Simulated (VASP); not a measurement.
# CdGa15P15O (a cell with a defect) in VASP: single point with PBE

Aim: the single point of CdGa15P15O (a cell with a defect) with PBE.

Everything below comes from runs of VASP 6.6.1. Logs are shortened: lines on timing, memory, paths and dates and some standing lists are left out, and cuts for length are marked.

## (1) The cell of the first run

The cell holds a defect, 32 atoms: a = 9.442 Å, b = 9.442 Å, c = 9.442 Å, α = 109.47°, β = 109.47°, γ = 109.47°.

## (2) Single point, PBE, collinear spin

Input file INCAR:

```
SYSTEM = CdGa15P15O
PREC = Accurate
ENCUT = 520
EDIFF = 1E-6
ISMEAR = -1
SIGMA = 0.01
LREAL = Auto
LASPH = .True.
NELM = 200
ALGO = Normal
ISIF = 2
LWAVE = .False.
LCHARG = .False.
ISPIN = 2
MAGMOM = 0 0 0.01 0.01 0 0.01 0.01 0.03 0.01 0.01 0.03 0 0 0 0.03 0.02 0.01 0.02 0.01 0.02 0.01 0.01 0.01 0.01 0.01 0.02 0.01 0.01 0.01 0.01 0.01 0.04
LORBIT = 11
NUPDOWN = 1.0
GGA = PE
NBANDS = 170
NELECT = 289.0
GGA_COMPAT = .False.
```

Input file KPOINTS:

```
Automatic mesh
0
Gamma
  1 1 1
  0 0 0
```

Input file POSCAR:

```
CdGa15P15O
1.0
   -5.4516250000      5.4516250000     -5.4516250000
    5.4516250000      5.4516250000      5.4516250000
    5.4516250000     -5.4516250000     -5.4516250000
Ga Cd P O
15 1 15 1
Direct
    0.0022423672      0.0001499459      0.0021962611
    0.0022550950      0.2520195192      0.7503420960
   -0.0064660371      0.5007896409      0.4986668979
   -0.0064724702      0.7485083929      0.2510185324
    0.2463264154     -0.0021094459      0.7480605741
    0.2510565442      0.2432841334      0.4986682414
    0.2510673171      0.7484827313     -0.0066469884
    0.5038325557     -0.0200902017      0.5037954307
    0.4987449728      0.2432429837      0.2509906206
    0.4987065886      0.5007866587     -0.0066197278
    0.5039916868      0.7537057050      0.7301567673
    0.7481318006     -0.0021226276      0.2463064563
    0.7503790954      0.2520167910      0.0022100682
    0.7481561625      0.4960830556      0.7480871907
    0.7302798003      0.7535861703      0.5038109244
    0.2739178262      0.5236477243      0.2738376797
   -0.0045099278     -0.0018887449      0.7482922649
   -0.0008306530      0.2489097347      0.4972063985
   -0.0068326323      0.5025671870      0.2527433528
   -0.0008104935      0.7470206694     -0.0008917509
    0.2525955767     -0.0070388149      0.5000411417
    0.2528236829      0.2429013961      0.2527495201
    0.2528209184      0.5025920890     -0.0069125394
    0.2526435868      0.7498465774      0.7430370366
    0.5000875642     -0.0070829722      0.2525432298
    0.4972411592      0.2489133172     -0.0009085440
    0.5001169927      0.5023993995      0.7430978336
    0.7483964755     -0.0018281668     -0.0045095302
    0.7483434575      0.2452024077      0.7482974775
    0.7432186024      0.5023204228      0.5000291641
    0.7431779513      0.7498114944      0.2525202737
    0.5342184971      0.7839006792      0.5341047165
```

Potentials or basis: VASP PAW PBE potentials, release 64 (Ga_d, Cd, P, O).

On the command line:

```
$ cat potpaw_PBE.64/Ga_d/POTCAR potpaw_PBE.64/Cd/POTCAR potpaw_PBE.64/P/POTCAR potpaw_PBE.64/O/POTCAR > POTCAR
$ mpirun -np 1 vasp_gam > vasp.out
```

OUTCAR:

```text
SYSTEM = CdGa15P15O
   PREC = Accurate
   ENCUT = 520
   EDIFF = 1E-6
   ISMEAR = -1
   LREAL = Auto
   LASPH = .True.
   NELM = 200
   ISIF = 2
   ISPIN = 2
   LORBIT = 11
   NUPDOWN = 1.0
   GGA = PE
   NELECT = 289.0

 ion  position               nearest neighbor table
   1  0.002  0.000  0.002-  22 2.34  28 2.37  17 2.37  20 2.37
   2  0.002  0.252  0.750-  23 2.34  29 2.37  17 2.37  18 2.37
   3  0.994  0.501  0.499-  19 2.33  24 2.37  30 2.37  18 2.39
   4  0.994  0.749  0.251-  19 2.33  21 2.37  31 2.37  20 2.39
   5  0.246  0.998  0.748-  21 2.35  24 2.35  17 2.37  26 2.37
   6  0.251  0.243  0.499-  22 2.33  27 2.37  21 2.37  18 2.39
[... 24 lines left out ...]
  31  0.743  0.750  0.253-  12 2.35  10 2.37   4 2.37  15 2.41
  32  0.534  0.784  0.534-  11 2.06   8 2.06  15 2.06  16 2.46

  LATTYP: Found a body centered cubic cell.
 ALAT       =    10.9032500000

  Lattice vectors:

 A1 = (  -5.4516250000,   5.4516250000,  -5.4516250000)
 A2 = (   5.4516250000,   5.4516250000,   5.4516250000)
 A3 = (   5.4516250000,  -5.4516250000,  -5.4516250000)

Analysis of symmetry for initial positions (statically):
=====================================================================
 Subroutine PRICEL returns:
 Original cell was already a primitive cell.

 Routine SETGRP: Setting up the symmetry group for a
 body centered cubic supercell.

 Subroutine GETGRP returns: Found  1 space group operations
 (whereof  1 operations were pure point group operations)
 out of a pool of 48 trial point group operations.

The static configuration has the point symmetry C_1 .

Analysis of symmetry for dynamics (positions and initial velocities):
=====================================================================
 Subroutine PRICEL returns:
 Original cell was already a primitive cell.

 Routine SETGRP: Setting up the symmetry group for a
 body centered cubic supercell.

 Subroutine GETGRP returns: Found  1 space group operations
 (whereof  1 operations were pure point group operations)
 out of a pool of 48 trial point group operations.

The dynamic configuration has the point symmetry C_1 .

Analysis of structural, dynamic, and magnetic symmetry:
=====================================================================
 Subroutine PRICEL returns:
 Original cell was already a primitive cell.

 Routine SETGRP: Setting up the symmetry group for a
 body centered cubic supercell.

 Subroutine GETGRP returns: Found  1 space group operations
 (whereof  1 operations were pure point group operations)
 out of a pool of 48 trial point group operations.

The overall configuration has the point symmetry C_1 .

 Subroutine INISYM returns: Found  1 space group operations
 (whereof  1 operations are pure point group operations),
 and found     1 'primitive' translations

----------------------------------------------------------------------------------------

                                     Primitive cell

  volume of cell :     648.0939

  direct lattice vectors                    reciprocal lattice vectors
    -5.451625000  5.451625000 -5.451625000     0.000000000  0.091715773 -0.091715773
     5.451625000  5.451625000  5.451625000     0.091715773  0.091715773  0.000000000
     5.451625000 -5.451625000 -5.451625000     0.091715773  0.000000000 -0.091715773

  length of vectors
     9.442491484  9.442491484  9.442491484     0.129705690  0.129705690  0.129705690

  position of ions in fractional coordinates (direct lattice)
     0.002242367  0.000149946  0.002196261
     0.002255095  0.252019519  0.750342096
     0.993533963  0.500789641  0.498666898
     0.993527530  0.748508393  0.251018532
     0.246326415  0.997890554  0.748060574
     0.251056544  0.243284133  0.498668241
[... 24 lines left out ...]
     0.743177951  0.749811494  0.252520274
     0.534218497  0.783900679  0.534104717

  ion indices of the primitive-cell ions
   primitive index   ion index
                 1           1
                 2           2
                 3           3
                 4           4
                 5           5
                 6           6
[... 24 lines left out ...]
                31          31
                32          32

----------------------------------------------------------------------------------------

 KPOINTS: Automatic mesh

Automatic generation of k-mesh.
 Grid dimensions read from file:
 generate k-points for:    1    1    1

 Generating k-lattice:

  Cartesian coordinates                     Fractional coordinates (reciprocal lattice)
     0.000000000  0.091715773 -0.091715773     1.000000000  0.000000000  0.000000000
     0.091715773  0.091715773  0.000000000     0.000000000  1.000000000  0.000000000
     0.091715773  0.000000000 -0.091715773     0.000000000  0.000000000  1.000000000

  Length of vectors
     0.129705690  0.129705690  0.129705690

  Shift w.r.t. Gamma in fractional coordinates (k-lattice)
     0.000000000  0.000000000  0.000000000

 Subroutine IBZKPT returns following result:
 ===========================================

 Found      1 irreducible k-points:

 Following reciprocal coordinates:
            Coordinates               Weight
  0.000000  0.000000  0.000000      1.000000
   k-points           NKPTS =      1   k-points in BZ     NKDIM =      1   number of bands    NBANDS=    170
   number of dos      NEDOS =    301   number of ions     NIONS =     32
   total plane-waves  NPLWV = 343000
   dimension x,y,z NGX =    70 NGY =   70 NGZ =   70
   dimension x,y,z NGXF=   140 NGYF=  140 NGZF=  140
   ions per type =              15   1  15   1
   NGX,Y,Z   is equivalent  to a cutoff of  12.32, 12.32, 12.32 a.u.
   NGXF,Y,Z  is equivalent  to a cutoff of  24.65, 24.65, 24.65 a.u.
 SYSTEM =  CdGa15P15O
   PREC   = accura    normal or accurate (medium, high low for compatibility)
   ISTART =      0    job   : 0-new  1-cont  2-samecut
   ICHARG =      2    charge: 1-file 2-atom 10-const
   ISPIN  =      2    spin polarized calculation?
   LNONCOLLINEAR =      F non collinear calculations
   LSORBIT =      F    spin-orbit coupling
   LASPH  =      T    aspherical Exc in radial PAW
   ENCUT  =  520.0 eV  38.22 Ry    6.18 a.u.  17.56 17.56 17.56*2*pi/ulx,y,z
   NELM   =    200;   NELMIN=  2; NELMDL= -5     # of ELM steps
   EDIFF  = 0.1E-05   stopping-criterion for ELM
   LREAL  =      T    real-space projection
   EDIFFG = 0.1E-04   stopping-criterion for IOM
   NSW    =      0    number of steps for IOM
   IBRION =     -1    ionic relax: 0-MD 1-quasi-New 2-CG
   NFREE  =      0    steps in history (QN), initial steepest desc. (CG)
   ISIF   =      2    stress and relaxation
   ISYM   =      2    0-nonsym 1-usesym 2-fastsym
   POTIM  = 0.5000    time-step for ionic-motion
   TEBEG  =    0.0;   TEEND  =   0.0 temperature during run
   PSTRESS=    0.0 pullay stress
   NELECT =     289.0000    total number of electrons
   NUPDOWN=       1.0000    fix difference up-down
   EMIN   =  10.00;   EMAX   =-10.00  energy-range for DOS
   EFERMI =   0.00;   METHOD = LEGACY
   ISMEAR =    -1;   SIGMA  =   0.01  broadening in eV -4-tet -1-fermi 0-gaus
   EFERMI_NEDOS =   21; number of points for ismear=-14 and -15
   IALGO  =     38    algorithm
   IMIX   =      4    mixing-type and parameters
     AMIX     =   0.40;   BMIX     =  1.00
     AMIX_MAG =   1.60;   BMIX_MAG =  1.00
  volume/ion in A,a.u.               =      20.25       136.67
  Fermi-wavevector in a.u.,A,eV,Ry     =   1.250724  2.363526 21.283736  1.564310
  Thomas-Fermi vector in A             =   2.384705
   LORBIT       =     11    0 simple, 1 ext, 2 COOP (PROOUT), +10 PAW based schemes
   GGA     = PE    functional components
   LHFCALC =     F    Hartree Fock is set to
   AEXX    =    0.0000 exact exchange contribution
   IVDW    =     0    specifies the selected vdW correction
   LEPSILON=     F    determine dielectric tensor
   LRPA    =     F    only Hartree local field effects (RPA)
 spin polarized calculation
  energy-cutoff  :      520.00
  volume of cell :      648.09
 maximum number of plane-waves:      8775
 NGX is ok and might be reduce to    70
   NGX = 35   NGY = 35   NGZ = 35

 number of electron     288.9999974 magnetization       1.0000009

 Free energy of the ion-electron system (eV)
  ---------------------------------------------------
  ext. energy  EPLUGINS =         0.00000000
  ---------------------------------------------------
  free energy    TOTEN  =      -135.68841117 eV

  energy without entropy =     -135.68841117  energy(sigma->0) =     -135.68841117

 E-fermi :   4.7294     XC(G=0):  -9.8165

 val. band max:        4.9181207884   @ k =   0.0000   0.0000   0.0000
 cond. band min:       5.1012279756   @ k =   0.0000   0.0000   0.0000
 fundamental gap:      0.1831071873
 Fermi energy:         5.1708389989

 spin component 1

 k-point     1 :       0.0000    0.0000    0.0000
  band No.  band energies     occupation
      1     -14.2915      1.00000
      2     -10.3296      1.00000
      3     -10.3295      1.00000
      4     -10.3207      1.00000
      5     -10.3071      1.00000
      6     -10.3071      1.00000
[... 148 lines left out ...]
    155       7.5784      0.00000
    156       7.5784      0.00000
 Fermi energy:         4.7293687965

 spin component 2

 k-point     1 :       0.0000    0.0000    0.0000
  band No.  band energies     occupation
      1     -14.2114      1.00000
      2     -10.3138      1.00000
      3     -10.3138      1.00000
      4     -10.3013      1.00000
      5     -10.2894      1.00000
      6     -10.2894      1.00000
[... 148 lines left out ...]
    155       7.6108      0.00000
    156       7.6234      0.00000
 [bands above 156 left out]

------------------------ aborting loop because EDIFF is reached ----------------------------------------

  FORCE on cell =-STRESS in cart. coord.  units (eV):
  Direction    XX          YY          ZZ          XY          YZ          ZX
  --------------------------------------------------------------------------------------
  -------------------------------------------------------------------------------------
  Total       19.3289821     19.3263541     19.3128227     -0.5170471      0.5135724      0.5165780
  in kB       47.7839065     47.7774096     47.7439581     -1.2782117      1.2696217      1.2770521
  external PRESSURE =      47.7684248 kB  Pullay stress =       0.0000000 kB

 VOLUME and BASIS-vectors are now :
 -----------------------------------------------------------------------------
  energy-cutoff  :      520.00
  volume of cell :      648.09
      direct lattice vectors                 reciprocal lattice vectors
    -5.451625000  5.451625000 -5.451625000     0.000000000  0.091715773 -0.091715773
     5.451625000  5.451625000  5.451625000     0.091715773  0.091715773  0.000000000
     5.451625000 -5.451625000 -5.451625000     0.091715773  0.000000000 -0.091715773

 POSITION                                       TOTAL-FORCE (eV/Angst)
 -----------------------------------------------------------------------------------
      0.00057      0.00107     -0.02338         0.000467      0.002135      0.032389
      5.45221     -2.70437     -2.72896         0.001734     -0.034035     -0.002217
      0.03229      5.42795     -5.40480        -0.001778      0.048153      0.011073
      0.03271      8.12847     -2.70421        -0.002554     -0.010860     -0.045959
      8.17539      2.70486      0.01910        -0.026172     -0.004231      0.004224
      2.67618     -0.02359     -2.76092        -0.009420      0.047826      0.000249
[... 24 lines left out ...]
      1.41281      6.76257     -1.34048         0.044266     -0.126825     -0.034363
      4.27291      4.27415     -1.55056         0.036301      0.038671     -0.040558
 -----------------------------------------------------------------------------------
    total drift:                               -0.002667     -0.003279     -0.014569

  FREE ENERGIE OF THE ION-ELECTRON SYSTEM (eV)
  ---------------------------------------------------
  free  energy   TOTEN  =      -135.6884111707 eV

  energy  without entropy=     -135.6884111707  energy(sigma->0) =     -135.68841117

 total charge

# of ion       s       p       d       tot
------------------------------------------
    1        0.856   0.854  10.017  11.726
    2        0.856   0.854  10.017  11.726
    3        0.859   0.848  10.017  11.724
    4        0.859   0.847  10.017  11.723
    5        0.856   0.866  10.017  11.739
    6        0.859   0.847  10.017  11.723
[... 24 lines left out ...]
   31        1.011   1.547   0.000   2.558
   32        1.587   3.364   0.000   4.951
--------------------------------------------------
tot         30.085  39.415 159.812 229.312

 magnetization (x)

# of ion       s       p       d       tot
------------------------------------------
    1        0.005   0.001   0.000   0.005
    2        0.005   0.001   0.000   0.005
    3        0.009   0.004   0.000   0.013
    4        0.009   0.004   0.000   0.013
    5        0.004   0.001   0.001   0.006
    6        0.009   0.004   0.000   0.013
[... 24 lines left out ...]
   31        0.009   0.001   0.000   0.010
   32        0.041  -0.006   0.000   0.035
--------------------------------------------------
tot          0.395   0.127   0.004   0.526
```

It took 8.7 min on 1 thread of Intel Xeon (Emerald Rapids), shared host; peak memory 0.99 GiB.

Results:

```yaml
Free_energy: -135.6884 eV
Largest_force: 0.140 eV/Å
Net_moment: 1.00 μB per cell
Site_moments: Ga +0.01, +0.07 (each value once); Cd +0.03; P +0.01, +0.00 (each value once); O +0.04 μB
Valence_electrons_inside_the_program's_atomic_spheres: Ga 11.73, 11.72, 11.74, 11.62 (each value once); Cd 10.37; P 2.56, 2.57 (each value once); O 4.95
```

Forces in eV/Å, atoms in the order of the input:
```
Ga   0.000  0.002  0.032
Ga   0.002 -0.034 -0.002
Ga  -0.002  0.048  0.011
Ga  -0.003 -0.011 -0.046
Ga  -0.026 -0.004  0.004
Ga  -0.009  0.048  0.000
Ga  -0.009 -0.001 -0.047
Ga  -0.016 -0.015  0.028
Ga   0.048 -0.010  0.001
Ga   0.048  0.000  0.009
Ga  -0.016 -0.031  0.018
Ga  -0.005 -0.026  0.005
Ga  -0.034  0.003 -0.002
Ga  -0.004 -0.004  0.026
Ga  -0.027 -0.018  0.019
Cd   0.007  0.007 -0.006
P    0.080 -0.048  0.044
P   -0.017  0.070  0.018
P    0.025  0.032 -0.030
P   -0.019 -0.018 -0.069
P   -0.128  0.035 -0.044
P    0.030  0.032 -0.024
P    0.030  0.024 -0.030
P   -0.126  0.044 -0.038
P    0.033 -0.128 -0.042
P    0.070 -0.017  0.018
P    0.032  0.043  0.126
P   -0.048  0.077  0.045
P   -0.043 -0.044 -0.076
P    0.044  0.032  0.126
P    0.044 -0.127 -0.034
O    0.036  0.039 -0.041
```

Caveat: the k points lie up to 0.81 Å⁻¹ apart, too coarse for converged energies, forces and pressures; the cell carries a net charge on a neutralising background, which shifts energy and pressure; the cell is charged against a uniform background, so pressure and absolute levels hang on convention; the total moment is fixed, so each spin has its own Fermi level and the state may be an excited one.
